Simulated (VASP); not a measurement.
Set up this calculation in VASP 6.6.1, as the native input.

- Task: single point
- Functional: PBE
- Potentials or basis: VASP PAW PBE potentials, release 64 (I, Cs_sv, Ge_d)
- Cutoff: 520 eV
- k mesh: 4 × 4 × 4
- Occupations: fermi-dirac, width 0.1 eV
- Spin: no spin polarisation
- Dipole correction: no
- Further INCAR settings: ALGO = Normal; EDIFF = 1e-07; NBANDS = 30

The structure of CsGeI3 lies in POSCAR:

```
CsGeI3
1.0
    4.2656846244      2.4627924205      3.7044668943
   -4.2656846244      2.4627924205      3.7044668943
    0.0000000000     -4.9255900780      3.7044634127
I Cs Ge
3 1 1
Direct
    0.5042648321      0.9962807217      0.5042648321
    0.5042648321      0.5042648321      0.9962807217
    0.9962807217      0.5042648321      0.5042648321
    0.0105184286      0.0105184286      0.0105184286
    0.5467011856      0.5467011856      0.5467011856
```

These files were run (other wordings do the same):

INCAR

```
  ALGO = Normal
  EDIFF = 1E-7
  ENCUT = 520
  GGA = PE
  ISIF = 2
  ISMEAR = -1
  LASPH = True
  LCHARG = True
  LELF = True
  LREAL = False
  LVHAR = True
  LWAVE = False
  NBANDS = 30
  NELM = 100
  PREC = Accurate
  SIGMA = 0.1
```

KPOINTS

```
k-points
0
Gamma
  4 4 4
```

Potentials or basis: VASP PAW PBE potentials, release 64 (I, Cs_sv, Ge_d).

Launch:

```sh
$ cat potpaw_PBE.64/I/POTCAR potpaw_PBE.64/Cs_sv/POTCAR potpaw_PBE.64/Ge_d/POTCAR > POTCAR
$ mpirun -np 1 vasp_std > vasp.out
```

It gave:

- Pressure: 0.0 GPa
- Largest force: 0.015 eV/Å
- Band gap on the k mesh: 1.18 eV

Caveat: spin-orbit coupling is left out, which moves the levels of the heavy elements.

Wall time 44 s on 1 thread of Intel(R) Xeon(R) 6975P-C (Granite Rapids), on a shared host, peak memory 0.37 GiB.
